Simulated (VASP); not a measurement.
# V2CuO6: structure and properties in VASP, part 3 of 5

What structure and properties does r2SCAN give V2CuO6, and how near are they to the measured ones? The start is a computed cell from the Materials Project.

VASP 6.6.1; r2SCAN, spin-polarised from a ferromagnetic start; plane waves and PAW (V_sv, Cu, O).

Still holding for the runs below: The magnetic state follows from one typed start and may not be the lowest. Experiment finds antiferromagnetic order in this phase (below 22.6 K, arxiv:cond-mat/0004213), so this ferromagnetic run describes another state. The valence top and the conduction bottom belong to opposite spins.

So far, gap on the k-mesh (eV): step 3 (full relaxation (r2SCAN)) 1.28.

## 4. Second relaxation

A relaxation keeps the plane waves of the cell it began with, so it is repeated from the new cell, on a basis made for it. The mesh changes with the cell too.

INCAR reads:

```
SYSTEM = V2CuO6
PREC = Accurate
ENCUT = 520
EDIFF = 1E-06
NELM = 100
ISMEAR = 0
SIGMA = 0.05
LREAL = .FALSE.
ALGO = Normal
METAGGA = R2SCAN
LASPH = .TRUE.
NBANDS = 53
ISPIN = 2
MAGMOM = 2 2 0.6 0 0 0 0 0 0
LMAXMIX = 4
LORBIT = 11
LWAVE = .FALSE.
LCHARG = .FALSE.
KPAR = 8
IBRION = 2
NSW = 60
ISIF = 3
EDIFFG = -0.01
```

POSCAR reads:

```
V2CuO6
1.0
    3.5825453572      0.0266458448     -0.0464910856
    1.3779804542      4.6887932664      0.0266600617
    0.4616063996      1.5022066223      6.4821819597
V Cu O
2 1 6
Direct
    0.2066041734      0.5606313499      0.6774020404
    0.7933958266      0.4393686501      0.3225979596
    0.0000000000      0.0000000000      0.0000000000
    0.0706628078      0.8809002492      0.7473038779
    0.9293371922      0.1190997508      0.2526961221
    0.2885195813      0.2874416345      0.8888130900
    0.7114804187      0.7125583655      0.1111869100
    0.2811830150      0.4477831023      0.4051259496
    0.7188169850      0.5522168977      0.5948740504
```

KPOINTS reads:

```
Automatic mesh
0
Gamma
7 5 4
0 0 0
```

PAW data sets: V_sv, Cu and O (PBE family, release 64).

On the command line:

```bash
> mpirun -np 8 vasp_std
```

The program printed:

```text
[... set-up lines as in an earlier step ...]
 entering main loop
       N       E                     dE             d eps       ncg     rms          rms(c)
DAV:   1     0.987864214515E+03    0.98786E+03   -0.39011E+04 15900   0.163E+03
DAV:   2    -0.712021317559E+01   -0.99498E+03   -0.91081E+03 16384   0.488E+02
DAV:   3    -0.132948414876E+03   -0.12583E+03   -0.12057E+03 17230   0.185E+02
DAV:   4    -0.138335510218E+03   -0.53871E+01   -0.53443E+01 18502   0.419E+01
DAV:   5    -0.138481905434E+03   -0.14640E+00   -0.14623E+00 18492   0.666E+00    0.750E+01
DAV:   6    -0.100931239542E+03    0.37551E+02   -0.97361E+01 18548   0.120E+02    0.338E+01
DAV:   7    -0.100949312809E+03   -0.18073E-01   -0.79786E+01 16383   0.921E+01    0.343E+01
DAV:   8    -0.957687791969E+02    0.51805E+01   -0.98395E+00 20063   0.601E+01    0.164E+01
DAV:   9    -0.940564205254E+02    0.17124E+01   -0.21434E+00 21009   0.263E+01    0.586E+00
DAV:  10    -0.940381584799E+02    0.18262E-01   -0.12930E+00 21178   0.927E+00    0.241E+00
DAV:  11    -0.940137262057E+02    0.24432E-01   -0.11703E-01 20911   0.434E+00    0.143E+00
DAV:  12    -0.940068300421E+02    0.68962E-02   -0.97486E-02 19193   0.193E+00    0.935E-01
DAV:  13    -0.940051235748E+02    0.17065E-02   -0.76161E-03 19604   0.137E+00    0.240E-01
DAV:  14    -0.940045664626E+02    0.55711E-03   -0.16021E-03 21461   0.399E-01    0.105E-01
DAV:  15    -0.940046070539E+02   -0.40591E-04   -0.56168E-04 23517   0.475E-01    0.414E-02
DAV:  16    -0.940046333882E+02   -0.26334E-04   -0.17913E-04 21996   0.142E-01    0.306E-02
DAV:  17    -0.940046253542E+02    0.80339E-05   -0.28302E-05 19840   0.455E-02    0.242E-02
DAV:  18    -0.940046244758E+02    0.87843E-06   -0.89562E-06 19292   0.248E-02
   1 F= -.94004624E+02 E0= -.94004624E+02  d E =-.940046E+02  mag=     1.0000
 curvature:   0.00 expect dE= 0.000E+00 dE for cont linesearch  0.000E+00
 trial: gam= 0.00000 g(F)=  0.173E-04 g(S)=  0.151E-04 ort = 0.000E+00 (trialstep = 0.100E+01)
 search vector abs. value=  0.324E-04
 reached required accuracy - stopping structural energy minimisation
```

Run time: 3.1 min. Hardware: 8 MPI ranks of Intel Xeon 6975P-C (Granite Rapids), shared host; peak memory 5.4 GiB; 24 min of CPU time.

From OUTCAR (step 4):

```text
  LATTYP: Found a triclinic cell.
 ALAT       =     9.3879335255
 B/A-ratio  =     1.1101374880
 C/A-ratio  =     0.9763248474
 COS(alpha) =     0.0251700315
 COS(beta)  =     0.6942449700
 COS(gamma) =     0.7267375838

The static configuration has the point symmetry S_2 .

 Found     71 irreducible k-points:

   k-points           NKPTS =     71   k-points in BZ     NKDIM =     71   number of bands    NBANDS=     53

   dimension x,y,z NGX =    28 NGY =   36 NGZ =   50
   dimension x,y,z NGXF=    56 NGYF=   72 NGZF=  100

   ENCUT  =  520.0 eV  38.22 Ry    6.18 a.u.   6.66  9.09 12.40*2*pi/ulx,y,z

   NELECT =      73.0000    total number of electrons

 E-fermi :   2.3431

 spin component 1
 k-point     1 :       0.0000    0.0000    0.0000
  band No.  band energies     occupation
    ...
     33       0.3738      1.00000
     34       0.5263      1.00000
     35       0.6018      1.00000
     36       1.0905      1.00000
     37       1.6167      1.00000
     38       4.3708      0.00000
     39       4.8378      0.00000
     40       5.3105      0.00000
     41       5.5258      0.00000
     42       5.8778      0.00000
    ...

 k-point     2 :       0.1429    0.0000    0.0000
  band No.  band energies     occupation
    ...
     33       0.4515      1.00000
     34       0.6095      1.00000
     35       0.7527      1.00000
     36       0.9584      1.00000
     37       1.5756      1.00000
     38       4.5587      0.00000
     39       4.8687      0.00000
     40       4.9928      0.00000
     41       5.1483      0.00000
     42       5.5973      0.00000
    ...

 k-point     3 :       0.2857    0.0000   -0.0000
  band No.  band energies     occupation
    ...
     33       0.5413      1.00000
     34       0.7130      1.00000
     35       0.7530      1.00000
     36       1.1412      1.00000
     37       1.5581      1.00000
     38       4.4052      0.00000
     39       4.4961      0.00000
     40       5.0232      0.00000
     41       5.0954      0.00000
     42       5.5972      0.00000
    ...

 k-point     4 :       0.4286    0.0000    0.0000
  band No.  band energies     occupation
    ...
     33       0.5625      1.00000
     34       0.5974      1.00000
     35       0.7492      1.00000
     36       1.1809      1.00000
     37       1.6497      1.00000
     38       4.2167      0.00000
     39       4.2391      0.00000
     40       5.2350      0.00000
     41       5.3909      0.00000
     42       5.8647      0.00000
    ...

  Total       -0.0360790     -0.0300482      0.0107938      0.0051507     -0.0147073      0.0020094
  in kB       -0.5327165     -0.4436707      0.1593742      0.0760521     -0.2171582      0.0296691
  external PRESSURE =      -0.2723377 kB  Pullay stress =       0.0000000 kB

 POSITION                                       TOTAL-FORCE (eV/Angst)
 -----------------------------------------------------------------------------------
      1.82540      3.65179      4.39638        -0.002173      0.003132     -0.005571
      3.59673      2.56586      2.06597         0.002173     -0.003132      0.005571
      0.00000      0.00000      0.00000        -0.000000      0.000000      0.000000
      1.81198      5.25485      4.86436        -0.005013      0.002083     -0.006669
      3.61016      0.96280      1.59799         0.005013     -0.002083      0.006669
      1.84001      2.69062      5.75570         0.003634      0.002464      0.005870
      3.58213      3.52702      0.70665        -0.003634     -0.002464     -0.005870
      1.81140      2.71564      2.62497        -0.000110     -0.001620      0.001952
      3.61074      3.50201      3.83739         0.000110      0.001620     -0.001952
 -----------------------------------------------------------------------------------
    total drift:                                0.000000      0.000000      0.000000

  FREE ENERGIE OF THE ION-ELECTRON SYSTEM (eV)
  ---------------------------------------------------
  free  energy   TOTEN  =       -94.0046244758 eV

  energy  without entropy=      -94.0046244758  energy(sigma->0) =      -94.00462448

 total charge
# of ion       s       p       d       tot
------------------------------------------
    1        2.367   6.418   3.113  11.898
    2        2.367   6.418   3.113  11.898
    3        0.348   0.396   9.044   9.788
    4        1.591   3.441   0.000   5.033
    5        1.591   3.441   0.000   5.033
    6        1.593   3.435   0.000   5.028
    7        1.593   3.435   0.000   5.028
    8        1.576   3.530   0.000   5.107
    9        1.576   3.530   0.000   5.107
--------------------------------------------------
tot         14.603  34.045  15.270  63.918

[... 4 parts as in an earlier step ...]

[... 11 further parts left out ...]
```

CONTCAR:

```
V2CuO6
   1.00000000000000
     3.5825453571999999    0.0266458448000000   -0.0464910856000000
     1.3779804542000000    4.6887932664000003    0.0266600617000000
     0.4616063996000000    1.5022066222999999    6.4821819597000001
  V               Cu              O
     2     1     6
Direct
     0.2066041734000024    0.5606313498999995    0.6774020403999970
     0.7933958265999976    0.4393686501000005    0.3225979596000030
     0.0000000000000000    0.0000000000000000    0.0000000000000000
     0.0706628077999980    0.8809002492000033    0.7473038779000021
     0.9293371922000020    0.1190997507999967    0.2526961220999979
     0.2885195813000010    0.2874416344999986    0.8888130899999993
     0.7114804186999990    0.7125583655000014    0.1111869100000007
     0.2811830150000034    0.4477831023000007    0.4051259495999986
     0.7188169849999966    0.5522168976999993    0.5948740504000014
```

Little changed from the start: no atom moved by 0.005 Å and no cell edge by 0.1 %.

This step gave:

```yaml
irreducible_k_points: 71
free_energy_toten: -94.0046 eV
fermi_energy: 2.343 eV
pressure: -0.02723 GPa
valence_top_at_k: 0.4286, 0, 0.5
conduction_bottom_at_k: 0.2857, 0, 0
least_direct_gap_on_the_k_mesh_within_one_spin: 1.628 eV
scf_cycles_over_all_ionic_steps: 18
gap_on_the_k_mesh: 1.280 eV
```

It ends with a largest force of 0.009 eV/Å and a pressure of -0.03 GPa. The volume moved by under 0.01 %: the run met its threshold at the first step.

## 5. Single point with fields (r2SCAN)

A single point on the relaxed cell gives a clean self-consistent state, with density, ELF and potential written out.

Changes to INCAR since step 4:

```diff
@@ -17,7 +17,5 @@
 LWAVE = .FALSE.
-LCHARG = .FALSE.
-KPAR = 8
-IBRION = 2
-NSW = 60
-ISIF = 3
-EDIFFG = -0.01
+LCHARG = .TRUE.
+ISIF = 2
+LELF = .TRUE.
+LVHAR = .TRUE.
```

POSCAR is that of step 4.

KPOINTS is that of step 4.

On the command line:

```bash
> mpirun -np 8 vasp_std
```

The program printed:

```text
[banner, memory and clock lines left out]
running    8 mpi-ranks, on    1 nodes
 distrk:  each k-point on    8 cores,    1 groups
 distr:  one band on    1 cores,    8 groups

 POSCAR found type information on POSCAR V CuO
 POSCAR found :  3 types and       9 ions
 [... a notice as in an earlier step ...]

 [... a notice as in an earlier step ...]

 LDA part: xc-table for (None), standard interpolation
|                                                                             |
|           W    W    AA    RRRRR   N    N  II  N    N   GGGG   !!!           |
|           W    W   A  A   R    R  NN   N  II  NN   N  G    G  !!!           |
|           W    W  A    A  R    R  N N  N  II  N N  N  G       !!!           |
|           W WW W  AAAAAA  RRRRR   N  N N  II  N  N N  G  GGG   !            |
|           WW  WW  A    A  R   R   N   NN  II  N   NN  G    G                |
|           W    W  A    A  R    R  N    N  II  N    N   GGGG   !!!           |
|                                                                             |
|     The number of bands has been changed from the values supplied in        |
|     The orbitals not found in the WAVECAR file will be initialized with     |
|     random numbers, which is usually adequate. For correlated               |
|     calculations, however, you should redo the groundstate calculation.     |
|     I found NBANDS = 53. Now, NBANDS = 56.                                  |
|                                                                             |

 POSCAR, INCAR and KPOINTS ok, starting setup
 FFT: planning ... GRIDC
 FFT: planning ... GRID_SOFT
 FFT: planning ... GRID
 WAVECAR not read
 entering main loop
       N       E                     dE             d eps       ncg     rms          rms(c)
DAV:   1     0.966550697646E+03    0.96655E+03   -0.38516E+04 16744   0.154E+03
DAV:   2    -0.168606931218E+02   -0.98341E+03   -0.89539E+03 17112   0.470E+02
DAV:   3    -0.133852320299E+03   -0.11699E+03   -0.11162E+03 17944   0.174E+02
DAV:   4    -0.138377869965E+03   -0.45255E+01   -0.44999E+01 19576   0.379E+01
DAV:   5    -0.138483773553E+03   -0.10590E+00   -0.10587E+00 19280   0.545E+00    0.750E+01
DAV:   6    -0.101016916211E+03    0.37467E+02   -0.87377E+01 19872   0.113E+02    0.337E+01
DAV:   7    -0.100972811686E+03    0.44105E-01   -0.74105E+01 17992   0.868E+01    0.340E+01
DAV:   8    -0.956426605070E+02    0.53302E+01   -0.87515E+00 21192   0.557E+01    0.161E+01
DAV:   9    -0.940381275045E+02    0.16045E+01   -0.19217E+00 22680   0.246E+01    0.565E+00
DAV:  10    -0.940360321349E+02    0.20954E-02   -0.11378E+00 22696   0.827E+00    0.236E+00
DAV:  11    -0.940108532638E+02    0.25179E-01   -0.10718E-01 21744   0.406E+00    0.132E+00
DAV:  12    -0.940067062493E+02    0.41470E-02   -0.80197E-02 20480   0.175E+00    0.856E-01
DAV:  13    -0.940048491383E+02    0.18571E-02   -0.61458E-03 20464   0.112E+00    0.203E-01
DAV:  14    -0.940045345815E+02    0.31456E-03   -0.15022E-03 23224   0.359E-01    0.927E-02
DAV:  15    -0.940046125095E+02   -0.77928E-04   -0.38226E-04 23920   0.393E-01    0.391E-02
DAV:  16    -0.940046302811E+02   -0.17772E-04   -0.87333E-05 23168   0.121E-01    0.254E-02
DAV:  17    -0.940046255736E+02    0.47076E-05   -0.19654E-05 20904   0.372E-02    0.216E-02
DAV:  18    -0.940046245312E+02    0.10424E-05   -0.70841E-06 19720   0.209E-02    0.512E-03
DAV:  19    -0.940046247017E+02   -0.17055E-06   -0.44835E-07 10736   0.888E-03
   1 F= -.94004625E+02 E0= -.94004625E+02  d E =-.601857E-16  mag=     1.0000
```

Run time: 3.6 min. Hardware: 8 MPI ranks; peak memory 2.1 GiB.

OUTCAR, selected parts (step 5):

```text
The static configuration has the point symmetry S_2 .

 Found     71 irreducible k-points:

   k-points           NKPTS =     71   k-points in BZ     NKDIM =     71   number of bands    NBANDS=     56

   NELECT =      73.0000    total number of electrons

 E-fermi :   2.1855

 spin component 1
 k-point     1 :       0.0000    0.0000    0.0000
  band No.  band energies     occupation
    ...
     33       0.3736      1.00000
     34       0.5261      1.00000
     35       0.6016      1.00000
     36       1.0904      1.00000
     37       1.6165      1.00000
     38       4.3704      0.00000
     39       4.8374      0.00000
     40       5.3100      0.00000
     41       5.5254      0.00000
     42       5.8774      0.00000
    ...

 k-point     2 :       0.1429    0.0000    0.0000
  band No.  band energies     occupation
    ...
     33       0.4514      1.00000
     34       0.6094      1.00000
     35       0.7525      1.00000
     36       0.9583      1.00000
     37       1.5754      1.00000
     38       4.5583      0.00000
     39       4.8683      0.00000
     40       4.9924      0.00000
     41       5.1478      0.00000
     42       5.5968      0.00000
    ...

 k-point     3 :       0.2857    0.0000   -0.0000
  band No.  band energies     occupation
    ...
     33       0.5412      1.00000
     34       0.7130      1.00000
     35       0.7529      1.00000
     36       1.1411      1.00000
     37       1.5579      1.00000
     38       4.4047      0.00000
     39       4.4956      0.00000
     40       5.0227      0.00000
     41       5.0949      0.00000
     42       5.5967      0.00000
    ...

 k-point     4 :       0.4286    0.0000    0.0000
  band No.  band energies     occupation
    ...
     33       0.5624      1.00000
     34       0.5974      1.00000
     35       0.7490      1.00000
     36       1.1808      1.00000
     37       1.6495      1.00000
     38       4.2163      0.00000
     39       4.2386      0.00000
     40       5.2346      0.00000
     41       5.3905      0.00000
     42       5.8642      0.00000
    ...

  Total       -0.0095924     -0.0029212      0.0367429      0.0054069     -0.0155044      0.0018446
  in kB       -0.1416349     -0.0431323      0.5425201      0.0798345     -0.2289264      0.0272363
  external PRESSURE =       0.1192510 kB  Pullay stress =       0.0000000 kB

 POSITION                                       TOTAL-FORCE (eV/Angst)
 -----------------------------------------------------------------------------------
      1.82540      3.65179      4.39638        -0.002165      0.003166     -0.004455
      3.59673      2.56586      2.06597         0.002165     -0.003166      0.004455
      0.00000      0.00000      0.00000         0.000000      0.000000     -0.000000
      1.81198      5.25485      4.86436        -0.005010      0.000988     -0.007033
      3.61016      0.96280      1.59799         0.005010     -0.000988      0.007033
      1.84001      2.69062      5.75570         0.003754      0.003328      0.004906
      3.58213      3.52702      0.70665        -0.003754     -0.003328     -0.004906
      1.81140      2.71564      2.62497        -0.000112     -0.001624      0.001854
      3.61074      3.50201      3.83739         0.000112      0.001624     -0.001854
 -----------------------------------------------------------------------------------
    total drift:                                0.000000      0.000000      0.000000

  FREE ENERGIE OF THE ION-ELECTRON SYSTEM (eV)
  ---------------------------------------------------
  free  energy   TOTEN  =       -94.0046247017 eV

  energy  without entropy=      -94.0046247017  energy(sigma->0) =      -94.00462470

 magnetization (x)
# of ion       s       p       d       tot
------------------------------------------
    1        0.002   0.003   0.036   0.042
    2        0.002   0.003   0.036   0.042
    3       -0.002  -0.003   0.645   0.640
    4        0.005   0.055   0.000   0.060
    5        0.005   0.055   0.000   0.060
    6        0.005   0.057   0.000   0.062
    7        0.005   0.057   0.000   0.062
    8        0.000   0.006   0.000   0.006
    9        0.000   0.006   0.000   0.006
--------------------------------------------------
tot          0.023   0.237   0.718   0.979

[... 8 parts as in an earlier step ...]

[... 9 further parts left out ...]
```

With spin, VASP writes an ELF for each channel.

Numbers from this step:

| Item | Value |
| --- | --- |
| SCF cycles | 19 |
| bands | 56 |
| Fermi energy | 2.186 eV |
| pressure | 0.01193 GPa |

Valence electrons inside each PAW sphere by angular momentum. Sphere charges, by row:

| atom | s (e) | p (e) | d (e) | tot (e) |
| --- | --- | --- | --- | --- |
| V1 | 2.367 | 6.418 | 3.113 | 11.9 |
| V2 | 2.367 | 6.418 | 3.113 | 11.9 |
| Cu3 | 0.348 | 0.396 | 9.044 | 9.788 |
| O4 | 1.591 | 3.441 | 0 | 5.033 |
| O5 | 1.591 | 3.441 | 0 | 5.033 |
| O6 | 1.593 | 3.435 | 0 | 5.028 |
| O7 | 1.593 | 3.435 | 0 | 5.028 |
| O8 | 1.576 | 3.53 | 0 | 5.107 |
| O9 | 1.576 | 3.53 | 0 | 5.107 |

Spin density in the ac plane at fractional y = 0.439, with atoms of V and O within 0.2 Å of it.

Ten even steps from '_' (-0.51 × 1e-2 e/Å³) to '@' (4.25 × 1e-2 e/Å³), each cell a mean:
```
............................
........::::................
......::==--::..............
..____--**++--::............
..____::****==::............
....__..++++--..............
....::==++--................
....--**++..__..............
......::::..__......::::....
....................::::....
............................
....................____....
..____..::..................
....__..::............--==::
........::..__..::--==####--
..........____..::==##@@%%--
::................::**%%##++
..................::++++----
..................::--::....
__................::::..____
____....................____
__......................____
__......................____
............................
```
Columns run along a (3.6 Å), rows up along c (6.7 Å). Atoms in or near the plane, at fractional coordinates: V at (0.79, 0.32), O at (0.28, 0.41).

Electrostatic potential energy in the ac plane at fractional y = 0.439, with atoms of V and O within 0.2 Å of it. With pseudopotentials it is smooth inside the atoms' cores, unlike the true potential.

Ten even steps from '0' (-54 eV) to '9' (7 eV), each cell a mean:
```
99999999999999
99999999999999
99888999999999
98877899999999
88656789999999
86423468999999
75211358999999
85311358887788
86433468875578
88766788875578
98888889988789
99877889988888
88511378876678
77300048753235
67300047520002
47732477400000
47888887410000
58999998630002
78999998864335
89999999988778
99999999999999
99999999999999
99999999999999
99999999999999
```
Columns run along a (3.6 Å; values clipped at the 3rd and 97th percentile), rows up along c (6.7 Å). Atoms in or near the plane, at fractional coordinates: V at (0.79, 0.32), O at (0.28, 0.41).

Valence density in the ac plane at fractional y = 0.439, with atoms of V and O within 0.2 Å of it. It is the smooth field of the valence electrons, not physical close to the nuclei.

Ten steps, logarithmic in the rise over the least value, from '0' (0 e/Å³) to '9' (13 e/Å³), each cell a mean:
```
11222110000000
12343210000000
23454321000001
23454421000001
23455421100001
23566531112211
24677632233332
24677632345543
23455432456654
22233322356654
22233322345543
23455432233332
24677753223332
35688864346654
45688864468986
54567654589998
53344433579998
32122222367886
21111101135654
10000000112222
00000000011111
00000000000110
00000000000000
00111000000000
```
Columns run along a (3.6 Å), rows up along c (6.7 Å). Atoms in or near the plane, at fractional coordinates: V at (0.79, 0.32), O at (0.28, 0.41).

In this run the pressure is 0.01 GPa, small enough to go on.

(Part 3 of 5 ends here.)

[Lines on the potential files, build, host, timing and source positions are cut from VASP's logs without a mark.]

[Logs are printed without paths, hosts, clocks, repeated set-up lines and the standing remarks that a program may print on its own settings, such as how far it seeks lower states.]

[Hosts, paths, dates, database ids (printed as entryN), source tags and the programs' standing remarks are cut or masked in the printed files.]

[A measured line is paired with the nearest computed mode of its activity, which favours agreement.]

[In band tables of VASP the shares of atoms and orbitals are scaled to a sum of 1 inside the atoms' spheres.]
